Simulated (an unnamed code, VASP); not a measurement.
**HfS2: VASP beside the unnamed code**

Aim: how closely do two programs agree when they are given the same cell, functional and k mesh? The cell is taken from a series of VASP runs on this material, whose earlier steps may have relaxed, scaled or displaced it; both programs get it as it stands.

Main program and level: unnamed code; plane waves, with VASP 6.6.1 beside it; band structure at HSE06.

### Step 1. The structure

Symmetry: P-3m1, No. 164, trigonal system. The conventional cell has a = 3.635 Å, b = 3.635 Å, c = 5.837 Å, α = 90.00°, β = 90.00°, γ = 120.00°. Nearest to Hf lie 6 S at 2.51 Å. Nearest to S lie 3 Hf at 2.51 Å. Farther neighbours and most contacts between anions are not listed.

### Step 2. The unnamed code: band structure, HSE06

The unnamed code runs on its default PAW (the set named soft_2) files.

Levels along a path test the potential and the projectors away from the mesh points.

input.yaml

```yaml
crystal:
  lattice:
    - [3.6349998516, 0.0, 0.0]
    - [-1.8174999258, 3.1480022142, 0.0]
    - [0.0, 0.0, 5.837]
  atoms:
    - { symbol: Hf, position: [0.0, 0.0, 0.0] }
    - { symbol: S, position: [0.3333333333, 0.6666666667, 0.23604795] }
    - { symbol: S, position: [0.6666666667, 0.3333333333, 0.76395205] }
hamiltonian:
  xc: { exchange: pbe, correlation: pbe, exx: { coeff: 0.25, omega: 0.2 } }
  pseudopotentials: { kind: paw }
kpoints:
  mp_grid: { grid: [5, 5, 3] }
  band_path:
    path:
      - [0.0, 0.0, 0.0]
      - [0.11111, 0.0, 0.0]
      - [0.44444, 0.0, 0.0]
      - [0.38889, 0.22222, 0.0]
      - [0.18519, 0.18519, 0.0]
      - [0.0, 0.0, 0.11111]
      - [0.0, 0.0, 0.5]
      - [0.44444, 0.0, 0.5]
      - [0.5, 0.0, 0.5]
      - [0.38889, 0.22222, 0.5]
      - [0.18519, 0.18519, 0.5]
      - [0.5, 0.0, 0.38889]
      - [0.33333, 0.33333, 0.0]
      - [0.33333, 0.33333, 0.5]
    npoints: 1
scf:
  occupations: { method: gaussian, width: 0.03 }
  n_extra_bands: 7
output:
  forces: true
  stress: true
  eigenvalues: true
```

On the command line:

```
$ dft run input.yaml --threads 4 --pin off --max-ram 9216MiB --backend cpu --events-out ev --progress --plain --runs-dir out
```

Numbers of over 12 decimals in the logs are rounded to 6 here.

The program printed:

```text
Warning: output.stress: scf.convergence.dr2_threshold = 1e-7 eV (the SCF's general default) is looser than the 3e-10 eV advised for a printed stress (1e-10 eV for each atom of the cell: 3). What an SCF threshold leaves in a stress goes as its square root, and in the free energy as the threshold itself, and one threshold admits the most on a small cell: [figures from the program's tests cut] Set scf.convergence.dr2_threshold to 3e-10 eV or tighter. The threshold is an SCF's pass mark: one that does not reach it within its budget of iterations ends unconverged, or closes short of it on a stop that the run arms, and scf.convergence.dr2_threshold's page says what that costs each kind of run
Warning: output.stress: scf.exx.energy_threshold = 1e-6 eV is looser than the 3e-8 eV advised for a stress under a hybrid functional (1e-8 eV for each atom of the cell: 3). Every SCF of the exchange loop can meet its threshold on dr2 while the loop round them stops early: no threshold on dr2 bounds what that leaves in the stress. Set scf.exx.energy_threshold to 3e-8 eV or tighter. The threshold is the loop's pass mark: a loop that does not reach it within its budget of cycles ends unconverged, and scf.exx.energy_threshold's page has the law
scf.n_extra_bands = 7 over 19 filled bands (N_el = 38.0): the run solves 26 bands
Engine: dft, aarch64-unknown-linux-gnu
Pseudopotentials: kind: paw
Pseudopotential: Hf, paw, valence charge 26, recommended cutoff 420 eV (normal), Hf.paw
Pseudopotential: S, paw, valence charge 6, recommended cutoff 420 eV (normal), S.paw
Functional definition: unnamed
  parameter a_1 = 0.25
  parameter omega_1 = 0.2/angstrom
  exchange = pbe_x + (-a_1)*pbe_x_sr(omega_1) + a_1*exact_x_sr(omega_1)
  correlation = pbe_c
Crystal: 3 atoms, lattice volume = 66.793 Å³
Basis set: ecut = 420 eV, 1315 PW (Γ), exchange–correlation on 50×50×80 points (8 copies of the dense FFT grid, shifted against one another)
Bands: 26, of which v1, the nominal top of the filled ones, is band 19 counted from 1 (18 counted from 0)
Symmetry: 12 space group operations
Space group: P-3m1 (ITA 164), of the structure as read, at distance tolerance 4.1e-5 Å
k-points: 12 of 75
Non-local potential: Hf, projectors of the file, l = 0: 3, l = 1: 2, l = 2: 2, l = 3: 3
Non-local potential: S, projectors of the file, l = 0: 2, l = 1: 2, l = 2: 2
PAW form: soft (Blöchl's): semilocal exchange-correlation on the pseudo side does not see the compensation charge
PAW frozen core: Hf, regenerated for the run's functional, and the local potential with it (the file was generated under x = pbe(κ = 0.804, μ = 0.219515), c = pbe(β = 0.066725))
PAW frozen core: S, regenerated for the run's functional, and the local potential with it (the file was generated under x = pbe(κ = 0.804, μ = 0.219515), c = pbe(β = 0.066725))
PAW one-centre angular grid: Hf, 590 points (default); XC on 64 Gauss nodes
PAW one-centre angular grid: S, 110 points (default); XC on 64 Gauss nodes
Initial density: superposition of atomic densities (neutral atoms: chi_scale 0, normalization atom), corrected by the library's trained network
Initial wavefunctions: pseudopotential atomic-orbital guess
Functional: x = pbe(κ = 0.804, μ = 0.219515), c = pbe(β = 0.066725), warm-up for x = pbe(κ = 0.804, μ = 0.219515) + 0.25 (exact − pbe) at short range (hse, ω = 0.2 Å⁻¹), c = pbe(β = 0.066725)
SCF iter   1: F=—  HF=-17530.080181 eV  |F-HF|=—  |Δ(HF+E_count)|=         —  Δρ=1.66e-3  dr2=1.25e-3  ethr=1.77e-3  ⟨swp⟩=9.4  Hψ=1365  notcnv=0
preconditioner: auto → none  [insulator: Δε(μ)=1.257 eV  Ē_g=13.361 eV  σ=0.030 eV  W_gap=1.00  n_scr=22 (ndim 8)  ℏωp=24.9 eV  f_vac=0.089  D(μ)=0.00/eV (n_scr^D=0)]
SCF iter   2: F=—  HF=-17530.079990 eV  |F-HF|=—  |Δ(HF+E_count)|=   1.91e-4  Δρ=8.51e-4  dr2=8.55e-4  ethr=3.29e-6  ⟨swp⟩=4.7  Hψ=1115  notcnv=0  defer=4
SCF iter   3: F=—  HF=-17530.079910 eV  |F-HF|=—  |Δ(HF+E_count)|=   8.01e-5  Δρ=5.76e-4  dr2=1.68e-4  ethr=2.25e-6  ⟨swp⟩=3.1  Hψ=642  notcnv=0  defer=1
SCF iter   4: F=-17530.080086 eV  HF=-17530.080062 eV  |F-HF|=2.31e-5  |Δ(HF+E_count)|=   1.53e-4  Δρ=2.27e-4  dr2=2.01e-5  ethr=4.42e-7  ⟨swp⟩=3.1  Hψ=629  notcnv=0  defer=1
SCF 1 stopped early in 4 iterations: F = -17530.080086 eV  dr2 = 2.01e-5
  greatest PAW one-centre occupation: 0.998 electrons in one spin orbital (limit 2), on the Hf atom at site 0 (counted from 0), in its partial waves of l = 0
Initial density: handed on by an earlier stage of this run
Initial wavefunctions: those handed on with the density
Functional: x = pbe(κ = 0.804, μ = 0.219515) + 0.25 (exact − pbe) at short range (hse, ω = 0.2 Å⁻¹), c = pbe(β = 0.066725)
Exchange kernel: α = 0.2500, screened, ω = 0.2000 Å⁻¹, Wigner–Seitz truncation, v(0) = 1122.1428 eV·Å³, q-mesh 5×5×3, nearest image of the exchange supercell L = 17.51 Å, pair-density grid 15×15×25, without the augmentation charges, whose exchange is taken in its separable form by FFT convolution over the k-point mesh (sized by the pseudopotential files, 24×24×40 at the most), smooth part of the exact exchange by density-matrix convolution
Frozen-core exchange: fock
SCF iter   1: F=—  HF=-17531.851262 eV  |F-HF|=—  |Δ(HF+E_count)|=         —  Δρ=6.35e-3  dr2=5.02e-2  ethr=5.30e-7  ⟨swp⟩=10.0  Hψ=1705  notcnv=0
[...]
SCF iter   7: F=—  HF=-17531.806657 eV  |F-HF|=—  |Δ(HF+E_count)|=   2.02e-4  Δρ=1.29e-4  dr2=2.54e-5  ethr=3.24e-8  ⟨swp⟩=4.6  Hψ=910  notcnv=0
iter 8 solved again at ethr=2.55e-10 eV; its pass at ethr=3.24e-8 eV (dr2=9.69e-8 eV) is discarded
SCF iter   8: F=-17531.806648 eV  HF=-17531.806648 eV  |F-HF|=1.44e-7  |Δ(HF+E_count)|=   9.16e-6  Δρ=2.13e-5  dr2=8.00e-7  ethr=2.55e-10  ⟨swp⟩=5.1  Hψ=1570  notcnv=0  defer=5
SCF 2 stopped early in 8 iterations: F = -17531.806648 eV  dr2 = 8.00e-7
  Residual-converged pass: ⟨swp⟩=2.7  Hψ=683  notcnv=0  max |occ|·‖R‖ = 6.6e-6 eV (tolerance 6.7e-6 eV)  dr2=7.99e-7  dr2_onsite=9.24e-8  max |Δocc| = 0.0e0
  greatest PAW one-centre occupation: 1.002 electrons in one spin orbital (limit 2), on the Hf atom at site 0 (counted from 0), in its partial waves of l = 0
hybrid outer 1: dexx = +1.525e-2 eV, tail = 1.13e-3 eV
Exchange kernel: α = 0.2500, screened, ω = 0.2000 Å⁻¹, Wigner–Seitz truncation, v(0) = 1122.1428 eV·Å³, q-mesh 5×5×3, nearest image of the exchange supercell L = 17.51 Å, pair-density grid 15×15×25, without the augmentation charges, whose exchange is taken in its separable form by FFT convolution over the k-point mesh (sized by the pseudopotential files, 24×24×40 at the most), smooth part of the exact exchange by density-matrix convolution
Frozen-core exchange: fock
SCF iter   1: F=—  HF=-17531.806400 eV  |F-HF|=—  |Δ(HF+E_count)|=         —  Δρ=9.84e-5  dr2=1.09e-5  ethr=1.49e-5  ⟨swp⟩=2.7  Hψ=633  notcnv=0
preconditioner: auto → none  [insulator: Δε(μ)=2.140 eV  Ē_g=16.215 eV  σ=0.030 eV  W_gap=1.00  n_scr=22 (ndim 8)  ℏωp=24.9 eV  f_vac=0.091  D(μ)=0.00/eV (n_scr^D=0)]
SCF iter   2: F=—  HF=-17531.806397 eV  |F-HF|=—  |Δ(HF+E_count)|=   2.13e-6  Δρ=2.96e-5  dr2=3.93e-7  ethr=2.76e-8  ⟨swp⟩=3.0  Hψ=622  notcnv=0
SCF iter   3: F=—  HF=-17531.806399 eV  |F-HF|=—  |Δ(HF+E_count)|=   1.32e-6  Δρ=8.58e-6  dr2=7.75e-8  ethr=6.28e-10  ⟨swp⟩=4.2  Hψ=954  notcnv=0  defer=1
SCF iter   4: F=—  HF=-17531.806399 eV  |F-HF|=—  |Δ(HF+E_count)|=   2.67e-8  Δρ=1.23e-6  dr2=2.27e-9  ethr=1.84e-10  ⟨swp⟩=3.0  Hψ=645  notcnv=0
SCF iter   5: F=-17531.806399 eV  HF=-17531.806399 eV  |F-HF|=6.18e-10  |Δ(HF+E_count)|=   1.81e-8  Δρ=1.14e-6  dr2=9.31e-10  ethr=1.38e-12  ⟨swp⟩=4.8  Hψ=1085  notcnv=0  defer=3
SCF 3 converged in 5 iterations: F = -17531.806399 eV  dr2 = 9.31e-10
  Residual-converged pass: ⟨swp⟩=2.1  Hψ=542  notcnv=0  max |occ|·‖R‖ = 5.1e-7 eV (tolerance 5.4e-7 eV)  dr2=9.31e-10  dr2_onsite=5.42e-11  max |Δocc| = 0.0e0
hybrid outer 2: dexx = +1.542e-6 eV, tail = 8.49e-8 eV, Δε = 6.29e-3 eV (about 2.36e-4 eV left of the loop's levels), ΔF = 1.39e-2 eV/Å (tail 2.47e-3)
Exchange kernel: α = 0.2500, screened, ω = 0.2000 Å⁻¹, Wigner–Seitz truncation, v(0) = 1122.1428 eV·Å³, q-mesh 5×5×3, nearest image of the exchange supercell L = 17.51 Å, pair-density grid 15×15×25, without the augmentation charges, whose exchange is taken in its separable form by FFT convolution over the k-point mesh (sized by the pseudopotential files, 24×24×40 at the most), smooth part of the exact exchange by density-matrix convolution
Frozen-core exchange: fock
SCF iter   1: F=—  HF=-17531.806399 eV  |F-HF|=—  |Δ(HF+E_count)|=         —  Δρ=2.90e-6  dr2=2.03e-9  ethr=1.12e-9  ⟨swp⟩=6.0  Hψ=731  notcnv=0
preconditioner: auto → none  [insulator: Δε(μ)=2.141 eV  Ē_g=16.215 eV  σ=0.030 eV  W_gap=1.00  n_scr=22 (ndim 8)  ℏωp=24.9 eV  f_vac=0.091  D(μ)=0.00/eV (n_scr^D=0)]
SCF iter   2: F=-17531.806399 eV  HF=-17531.806399 eV  |F-HF|=2.11e-10  |Δ(HF+E_count)|=  2.15e-10  Δρ=5.76e-7  dr2=4.26e-10  ethr=4.94e-12  ⟨swp⟩=4.0  Hψ=818  notcnv=0
SCF 4 converged in 2 iterations: F = -17531.806399 eV  dr2 = 4.26e-10
  Residual-converged pass: ⟨swp⟩=2.8  Hψ=551  notcnv=0  max |occ|·‖R‖ = 9.8e-7 eV (tolerance 1.0e-6 eV)  dr2=4.27e-10  dr2_onsite=7.46e-11  max |Δocc| = 0.0e0
hybrid outer 3: dexx = +1.062e-9 eV, tail = 1.22e-9 eV, Δε = 1.32e-4 eV (about 2.72e-5 eV left of the loop's levels), ΔF = 1.92e-5 eV/Å (tail 2.42e-4)
NSCF: frozen V_eff on 14 k-points
hybrid SCF converged: 3 outer / 15 inner (+4 warm-up), last move |dexx| = 1.06e-9 eV, tail = 1.22e-9 eV
Stability not checked: this state was not tested for a lower state beside it, because the functional holds exact exchange (a hybrid, or Hartree-Fock), whose exchange loop this test does not read (fock_operator; see scf.lower_state_search)
Free energy (F): -17531.806399 eV
Frozen-core exchange: fock
Harris-Foulkes:  -17531.806399 eV  (|F-HF|=2.11e-10)
Internal energy: -17531.806399 eV  (E = F + TS)
E sigma→0 (E₀):  -17531.806399 eV
Fermi energy:    9.597058 eV
--- Per-component energies (eV) ---
  E_band       = -299.575180
  E_kinetic    = 632.713437
  E_local      = -8247.214224  (includes V_loc(G=0)·N_el)
  E_nonlocal   = -1201.810385
  E_hartree    = 3805.441302
  E_xc         = -392.386576
  E_vxc        = -350.347490  (∫ρ·V_xc dr)
  E_exx        = -138.596420  (= α·E_x^exact, valence–valence)
  E_paw        = -8079.069049  (= ΣΔE_a)
  E_vpaw       = 1533.393512  (= ΣTr[D̂ρ^β])
  E_aug_tail   = 0.000002  (compensation charges beyond the density's cutoff)
  E_ewald      = -3911.850431
  E_core_change = 0.965945  (= ΣΔE_core)
  E_smearing   = -0.000000  (= −TS)
  E_closure    = 0.000000  (closes the sum)
  Σ components = -17531.806399   (vs F -17531.806399, Δ=0.00e0)
--- Forces (eV/Å), atoms counted from 1 ---
  atom   1  Hf    -0.00000000     0.00000000     0.00000000
  atom   2  S     -0.00000000    -0.00000000     0.70465518
  atom   3  S      0.00000000     0.00000000    -0.70465518
  max |Σ_I F_I| component: 1.11e-16 eV/Å
--- Stress (GPa, compression-positive) ---
        4.263321       0.000000      -0.000000
        0.000000       4.263321       0.000000
       -0.000000       0.000000       6.211931
  P = ⅓ Tr σ = 4.9129 GPa (49.129 kbar)
--- Band table (eV; the first three rows and the last of 12) ---
  k-point 0: bands = [... 15 lower, 5.1026, 8.3610, 8.3610, 8.5268, 11.3866, 11.3866, 12.3913, 15.2403, ... 3 higher]
  k-point 1: bands = [... 15 lower, 5.1299, 7.1996, 8.2697, 8.2697, 11.3511, 11.3511, 12.5886, 15.5254, ... 3 higher]
  k-point 2: bands = [... 15 lower, 5.3582, 6.1926, 7.5198, 8.3889, 11.2575, 12.4761, 12.9773, 14.7910, ... 3 higher]
  k-point 11: bands = [... 15 lower, 5.3262, 5.8615, 6.3719, 6.9481, 11.6550, 13.2319, 13.4637, 15.2596, ... 3 higher]
```

Wall time 33 s (4 threads of Arm Neoverse V2, shared host); peak memory 1 GiB.

In the SCF lines HF is the Harris–Foulkes energy and dr2 the Hartree energy of the density residual, in eV; the loop may stop once dr2 is under the threshold and the program's other checks hold. Hψ counts applications of the Hamiltonian.

(Continued in part 2 of 2.)

[Lines on the potential files, build, host, timing and source positions are cut from VASP's logs without a mark.]

[Logs are printed without paths, hosts, clocks, repeated set-up lines and the standing remarks that a program may print on its own settings, such as how far it seeks lower states.]

[Hosts, paths, dates, database ids (printed as entryN), source tags and the programs' standing remarks are cut or masked in the printed files.]
